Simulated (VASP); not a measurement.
# YbRh (Pm-3m) in VASP: further runs

YbRh is run at these levels: r2SCAN; tasks: single point.

Everything below comes from runs of VASP 6.6.1. Logs are shortened: lines on timing, memory, paths and dates and some standing lists are left out, and cuts for length are marked.

## 1. The cell of the first run

Symmetry: Pm-3m, No. 221, cubic system. Conventional cell: a = 3.321 Å, b = 3.321 Å, c = 3.321 Å, α = 90.00°, β = 90.00°, γ = 90.00°. Yb (site symmetry m-3m) has 8 Rh at 2.88 Å and 6 Yb at 3.32 Å within 3.8 Å. Rh (site symmetry m-3m) has 8 Yb at 2.88 Å and 6 Rh at 3.32 Å within 3.8 Å.

## 2. Single point, r2SCAN

Contents of POSCAR:

```
YbRh
1.0
    3.3207540000      0.0000000000      0.0000000000
    0.0000000000      3.3207540000      0.0000000000
    0.0000000000      0.0000000000      3.3207540000
Yb Rh
1 1
Direct
    0.5000000000      0.5000000000      0.5000000000
    0.0000000000      0.0000000000      0.0000000000
```

Contents of INCAR.step1:

```
PREC     = Accurate       # precision mode
ENCUT    = 800            # plane-wave cutoff, eV
ISMEAR   = -1             # smearing method
SIGMA    = 0.1            # smearing width, eV
LREAL    = F              # projectors in reciprocal space
LASPH    = T              # aspherical terms in the spheres
NELM     = 200            # most SCF steps
NBANDS   = 26             # bands
GGA      = PE             # functional
ALGO     = Normal         # electronic algorithm
EDIFF    = 1E-5           # SCF threshold, eV
LWAVE    = T              # write WAVECAR
LCHARG   = F              # write CHGCAR
GGA_COMPAT= F            
LMAXMIX  = 6              # l up to which the mixer works
```

Contents of INCAR.step2:

```
PREC     = Accurate       # precision mode
ENCUT    = 800            # plane-wave cutoff, eV
EDIFF    = 1E-6           # SCF threshold, eV
ISMEAR   = -1             # smearing method
SIGMA    = 0.1            # smearing width, eV
LREAL    = F              # projectors in reciprocal space
LASPH    = T              # aspherical terms in the spheres
NELM     = 200            # most SCF steps
ALGO     = Normal         # electronic algorithm
ISIF     = 2              # what is computed and relaxed
LWAVE    = F              # write WAVECAR
LCHARG   = T              # write CHGCAR
METAGGA  = R2SCAN         # meta-GGA
LMIXTAU  = T            
LELF     = T              # ELF
LVHAR    = T            
NBANDS   = 26             # bands
ISTART   = 1            
GGA_COMPAT= F            
LMAXMIX  = 6              # l up to which the mixer works
```

Contents of KPOINTS:

```
regular mesh
0
Gamma
  5 5 5
```

Potentials or basis: VASP PAW PBE potentials, release 64 (Yb, Rh_pv).

Launch:

```sh
$ cat potpaw_PBE.64/Yb/POTCAR potpaw_PBE.64/Rh_pv/POTCAR > POTCAR
$ cp INCAR.step1 INCAR
$ mpirun -np 1 vasp_std > vasp.out
$ cp INCAR.step2 INCAR
$ mpirun -np 1 vasp_std > vasp.out
```

OUTCAR:

```text
PREC = Accurate
   ENCUT = 800
   EDIFF = 1E-6
   ISMEAR = -1
   LREAL = F
   LASPH = T
   NELM = 200
   ISIF = 2
   METAGGA = R2SCAN
   ISTART = 1

 ion  position               nearest neighbor table
   1  0.500  0.500  0.500-   2 2.88   2 2.88   2 2.88   2 2.88   2 2.88   2 2.88   2 2.88   2 2.88

   2  0.000  0.000  0.000-   1 2.88   1 2.88   1 2.88   1 2.88   1 2.88   1 2.88   1 2.88   1 2.88

  LATTYP: Found a simple cubic cell.
 ALAT       =     3.3207540000

  Lattice vectors:

 A1 = (   3.3207540000,   0.0000000000,   0.0000000000)
 A2 = (   0.0000000000,   3.3207540000,   0.0000000000)
 A3 = (   0.0000000000,   0.0000000000,   3.3207540000)

Analysis of symmetry for initial positions (statically):
=====================================================================
 Subroutine PRICEL returns:
 Original cell was already a primitive cell.

 Routine SETGRP: Setting up the symmetry group for a
 simple cubic supercell.

 Subroutine GETGRP returns: Found 48 space group operations
 (whereof 48 operations were pure point group operations)
 out of a pool of 48 trial point group operations.

The static configuration has the point symmetry O_h .

Analysis of symmetry for dynamics (positions and initial velocities):
=====================================================================
 Subroutine PRICEL returns:
 Original cell was already a primitive cell.

 Routine SETGRP: Setting up the symmetry group for a
 simple cubic supercell.

 Subroutine GETGRP returns: Found 48 space group operations
 (whereof 48 operations were pure point group operations)
 out of a pool of 48 trial point group operations.

The dynamic configuration has the point symmetry O_h .

 Subroutine INISYM returns: Found 48 space group operations
 (whereof 48 operations are pure point group operations),
 and found     1 'primitive' translations

----------------------------------------------------------------------------------------

                                     Primitive cell

  volume of cell :      36.6193

  direct lattice vectors                    reciprocal lattice vectors
     3.320754000  0.000000000  0.000000000     0.301136429  0.000000000  0.000000000
     0.000000000  3.320754000  0.000000000     0.000000000  0.301136429  0.000000000
     0.000000000  0.000000000  3.320754000     0.000000000  0.000000000  0.301136429

  length of vectors
     3.320754000  3.320754000  3.320754000     0.301136429  0.301136429  0.301136429

  position of ions in fractional coordinates (direct lattice)
     0.500000000  0.500000000  0.500000000
     0.000000000  0.000000000  0.000000000

  ion indices of the primitive-cell ions
   primitive index   ion index
                 1           1
                 2           2

----------------------------------------------------------------------------------------

 KPOINTS: regular mesh

Automatic generation of k-mesh.
 Grid dimensions read from file:
 generate k-points for:    5    5    5

 Generating k-lattice:

  Cartesian coordinates                     Fractional coordinates (reciprocal lattice)
     0.060227286  0.000000000  0.000000000     0.200000000  0.000000000  0.000000000
     0.000000000  0.060227286  0.000000000     0.000000000  0.200000000  0.000000000
     0.000000000  0.000000000  0.060227286     0.000000000  0.000000000  0.200000000

  Length of vectors
     0.060227286  0.060227286  0.060227286

  Shift w.r.t. Gamma in fractional coordinates (k-lattice)
     0.000000000  0.000000000  0.000000000

 Subroutine IBZKPT returns following result:
 ===========================================

 Found     10 irreducible k-points:

 Following reciprocal coordinates:
            Coordinates               Weight
  0.000000  0.000000  0.000000      1.000000
  0.200000  0.000000  0.000000      6.000000
  0.400000  0.000000  0.000000      6.000000
  0.200000  0.200000  0.000000     12.000000
  0.400000  0.200000  0.000000     24.000000
  0.400000  0.400000  0.000000     12.000000
  0.200000  0.200000  0.200000      8.000000
  0.400000  0.200000  0.200000     24.000000
  0.400000  0.400000  0.200000     24.000000
  0.400000  0.400000  0.400000      8.000000
   k-points           NKPTS =     10   k-points in BZ     NKDIM =     10   number of bands    NBANDS=     26
   number of dos      NEDOS =    301   number of ions     NIONS =      2
   total plane-waves  NPLWV =  32768
   dimension x,y,z NGX =    32 NGY =   32 NGZ =   32
   dimension x,y,z NGXF=    64 NGYF=   64 NGZF=   64
   ions per type =               1   1
   NGX,Y,Z   is equivalent  to a cutoff of  16.02, 16.02, 16.02 a.u.
   NGXF,Y,Z  is equivalent  to a cutoff of  32.04, 32.04, 32.04 a.u.
 SYSTEM =  unknown system
   PREC   = accura    normal or accurate (medium, high low for compatibility)
   ISTART =      1    job   : 0-new  1-cont  2-samecut
   ICHARG =      0    charge: 1-file 2-atom 10-const
   ISPIN  =      1    spin polarized calculation?
   LNONCOLLINEAR =      F non collinear calculations
   LSORBIT =      F    spin-orbit coupling
   LASPH  =      T    aspherical Exc in radial PAW
   ENCUT  =  800.0 eV  58.80 Ry    7.67 a.u.   7.66  7.66  7.66*2*pi/ulx,y,z
   NELM   =    200;   NELMIN=  2; NELMDL=  0     # of ELM steps
   EDIFF  = 0.1E-05   stopping-criterion for ELM
   LREAL  =      F    real-space projection
   EDIFFG = 0.1E-04   stopping-criterion for IOM
   NSW    =      0    number of steps for IOM
   IBRION =     -1    ionic relax: 0-MD 1-quasi-New 2-CG
   NFREE  =      0    steps in history (QN), initial steepest desc. (CG)
   ISIF   =      2    stress and relaxation
   ISYM   =      2    0-nonsym 1-usesym 2-fastsym
   POTIM  = 0.5000    time-step for ionic-motion
   TEBEG  =    0.0;   TEEND  =   0.0 temperature during run
   PSTRESS=    0.0 pullay stress
   NELECT =      39.0000    total number of electrons
   NUPDOWN=      -1.0000    fix difference up-down
   EMIN   =  10.00;   EMAX   =-10.00  energy-range for DOS
   EFERMI =   0.00;   METHOD = LEGACY
   ISMEAR =    -1;   SIGMA  =   0.10  broadening in eV -4-tet -1-fermi 0-gaus
   EFERMI_NEDOS =   21; number of points for ismear=-14 and -15
   IALGO  =     38    algorithm
   IMIX   =      4    mixing-type and parameters
     AMIX     =   0.40;   BMIX     =  1.00
     AMIX_MAG =   1.60;   BMIX_MAG =  1.00
  volume/ion in A,a.u.               =      18.31       123.56
  Fermi-wavevector in a.u.,A,eV,Ry     =   1.671833  3.159307 38.028650  2.795027
  Thomas-Fermi vector in A             =   2.757087
   LORBIT       =      0    0 simple, 1 ext, 2 COOP (PROOUT), +10 PAW based schemes
   METAGGA = R2SCAN    functional components
   LHFCALC =     F    Hartree Fock is set to
   AEXX    =    0.0000 exact exchange contribution
   IVDW    =     0    specifies the selected vdW correction
   LEPSILON=     F    determine dielectric tensor
   LRPA    =     F    only Hartree local field effects (RPA)
 non-spin polarized calculation
  energy-cutoff  :      800.00
  volume of cell :       36.62
 maximum number of plane-waves:      1895
 NGX is ok and might be reduce to    32
   NGX = 15   NGY = 15   NGZ = 15

 number of electron      39.0000001 magnetization

 Free energy of the ion-electron system (eV)
  ---------------------------------------------------
  ext. energy  EPLUGINS =         0.00000000
  ---------------------------------------------------
  free energy    TOTEN  =       -61.06035147 eV

  energy without entropy =      -60.87849350  energy(sigma->0) =      -60.96942249

 E-fermi :   5.6301     XC(G=0): -13.5076

 val. band max:        5.5967106557   @ k =   0.4000   0.0000   0.0000
 cond. band min:       5.8441804245   @ k =   0.4000   0.4000   0.2000
 fundamental gap:      0.2474697688
 Fermi energy:         5.6300650542

 k-point     1 :       0.0000    0.0000    0.0000
  band No.  band energies     occupation
      1     -47.0868      2.00000
      2     -41.2412      2.00000
      3     -41.2412      2.00000
      4     -41.2412      2.00000
      5     -18.4830      2.00000
      6     -18.4830      2.00000
[... 18 lines left out ...]
     25      14.4601      0.00000
     26      15.5375      0.00000

 k-point     2 :       0.2000    0.0000    0.0000
  band No.  band energies     occupation
      1     -47.0799      2.00000
      2     -41.2544      2.00000
      3     -41.2396      2.00000
      4     -41.2396      2.00000
      5     -18.6814      2.00000
      6     -18.4735      2.00000
[... 18 lines left out ...]
     25      14.1138      0.00000
     26      14.1151      0.00000

 k-point     3 :       0.4000    0.0000    0.0000
  band No.  band energies     occupation
      1     -47.0687      2.00000
      2     -41.2756      2.00000
      3     -41.2370      2.00000
      4     -41.2370      2.00000
      5     -18.9866      2.00000
      6     -18.4581      2.00000
[... 18 lines left out ...]
     25      13.5611      0.00000
     26      14.8529      0.00000

 k-point     4 :       0.2000    0.2000    0.0000
  band No.  band energies     occupation
      1     -47.0719      2.00000
      2     -41.2564      2.00000
      3     -41.2517      2.00000
      4     -41.2381      2.00000
      5     -18.6811      2.00000
      6     -18.6400      2.00000
[... 18 lines left out ...]
     25      13.9389      0.00000
     26      15.3072      0.00000

 k-point     5 :       0.4000    0.2000    0.0000
  band No.  band energies     occupation
      1     -47.0590      2.00000
      2     -41.2774      2.00000
      3     -41.2534      2.00000
      4     -41.2356      2.00000
      5     -18.9499      2.00000
      6     -18.6264      2.00000
[... 18 lines left out ...]
     25      13.5728      0.00000
     26      15.1984      0.00000

 k-point     6 :       0.4000    0.4000    0.0000
  band No.  band energies     occupation
      1     -47.0432      2.00000
      2     -41.2810      2.00000
      3     -41.2792      2.00000
      4     -41.2333      2.00000
      5     -18.8964      2.00000
      6     -18.8815      2.00000
[... 18 lines left out ...]
     25      13.5746      0.00000
     26      15.2318      0.00000

 k-point     7 :       0.2000    0.2000    0.2000
  band No.  band energies     occupation
      1     -47.0635      2.00000
      2     -41.2546      2.00000
      3     -41.2546      2.00000
      4     -41.2505      2.00000
      5     -18.6639      2.00000
      6     -18.6302      2.00000
[... 18 lines left out ...]
     25      11.5373      0.00000
     26      17.9104      0.00000

 k-point     8 :       0.4000    0.2000    0.2000
  band No.  band energies     occupation
      1     -47.0497      2.00000
      2     -41.2778      2.00000
      3     -41.2522      2.00000
      4     -41.2518      2.00000
      5     -18.9222      2.00000
      6     -18.6144      2.00000
[... 18 lines left out ...]
     25      12.9369      0.00000
     26      16.3209      0.00000

 k-point     9 :       0.4000    0.4000    0.2000
  band No.  band energies     occupation
      1     -47.0346      2.00000
      2     -41.2790      2.00000
      3     -41.2779      2.00000
      4     -41.2496      2.00000
      5     -18.8811      2.00000
      6     -18.8729      2.00000
[... 18 lines left out ...]
     25      13.5271      0.00000
     26      16.6449      0.00000

 k-point    10 :       0.4000    0.4000    0.4000
  band No.  band energies     occupation
      1     -47.0205      2.00000
      2     -41.2759      2.00000
      3     -41.2757      2.00000
      4     -41.2757      2.00000
      5     -18.8591      2.00000
      6     -18.8591      2.00000
[... 18 lines left out ...]
     25      13.8161      0.00000
     26      15.1513      0.00000

------------------------ aborting loop because EDIFF is reached ----------------------------------------

  FORCE on cell =-STRESS in cart. coord.  units (eV):
  Direction    XX          YY          ZZ          XY          YZ          ZX
  --------------------------------------------------------------------------------------
  -------------------------------------------------------------------------------------
  Total        0.9130007      0.9130007      0.9130007      0.0000000      0.0000000     -0.0000000
  in kB       39.9458436     39.9458436     39.9458436      0.0000000      0.0000000     -0.0000000
  external PRESSURE =      39.9458436 kB  Pullay stress =       0.0000000 kB

 VOLUME and BASIS-vectors are now :
 -----------------------------------------------------------------------------
  energy-cutoff  :      800.00
  volume of cell :       36.62
      direct lattice vectors                 reciprocal lattice vectors
     3.320754000  0.000000000  0.000000000     0.301136429  0.000000000  0.000000000
     0.000000000  3.320754000  0.000000000     0.000000000  0.301136429  0.000000000
     0.000000000  0.000000000  3.320754000     0.000000000  0.000000000  0.301136429

 POSITION                                       TOTAL-FORCE (eV/Angst)
 -----------------------------------------------------------------------------------
      1.66038      1.66038      1.66038         0.000000      0.000000      0.000000
      0.00000      0.00000      0.00000         0.000000      0.000000      0.000000
 -----------------------------------------------------------------------------------
    total drift:                                0.000000      0.000000     -0.000000

  FREE ENERGIE OF THE ION-ELECTRON SYSTEM (eV)
  ---------------------------------------------------
  free  energy   TOTEN  =       -61.0603514708 eV

  energy  without entropy=      -60.8784935043  energy(sigma->0) =      -60.96942249
```

It took 4.3 min on 1 thread of Intel Xeon 8481C, shared host; peak memory 0.21 GiB.

What came out:

| Property | Result |
| --- | --- |
| Free energy | -61.0604 eV |
| Pressure | 4.0 GPa |
| Band gap on the k mesh | zero (an odd number of electrons rules out a gap without spin polarisation) |

Caveat: the k points lie up to 0.38 Å⁻¹ apart, too coarse for converged energies and pressures of a metal; the PAW data sets were made with another functional, which shifts forces and pressure a little; spin-orbit coupling is left out, which moves the levels of the heavy elements. Spin polarisation is off, so any magnetic state and its effect on volume and gap are missing.

(Continued in part 2 of 2.)

The gap in the log of VASP goes by the Fermi energy; the results here count the filled bands.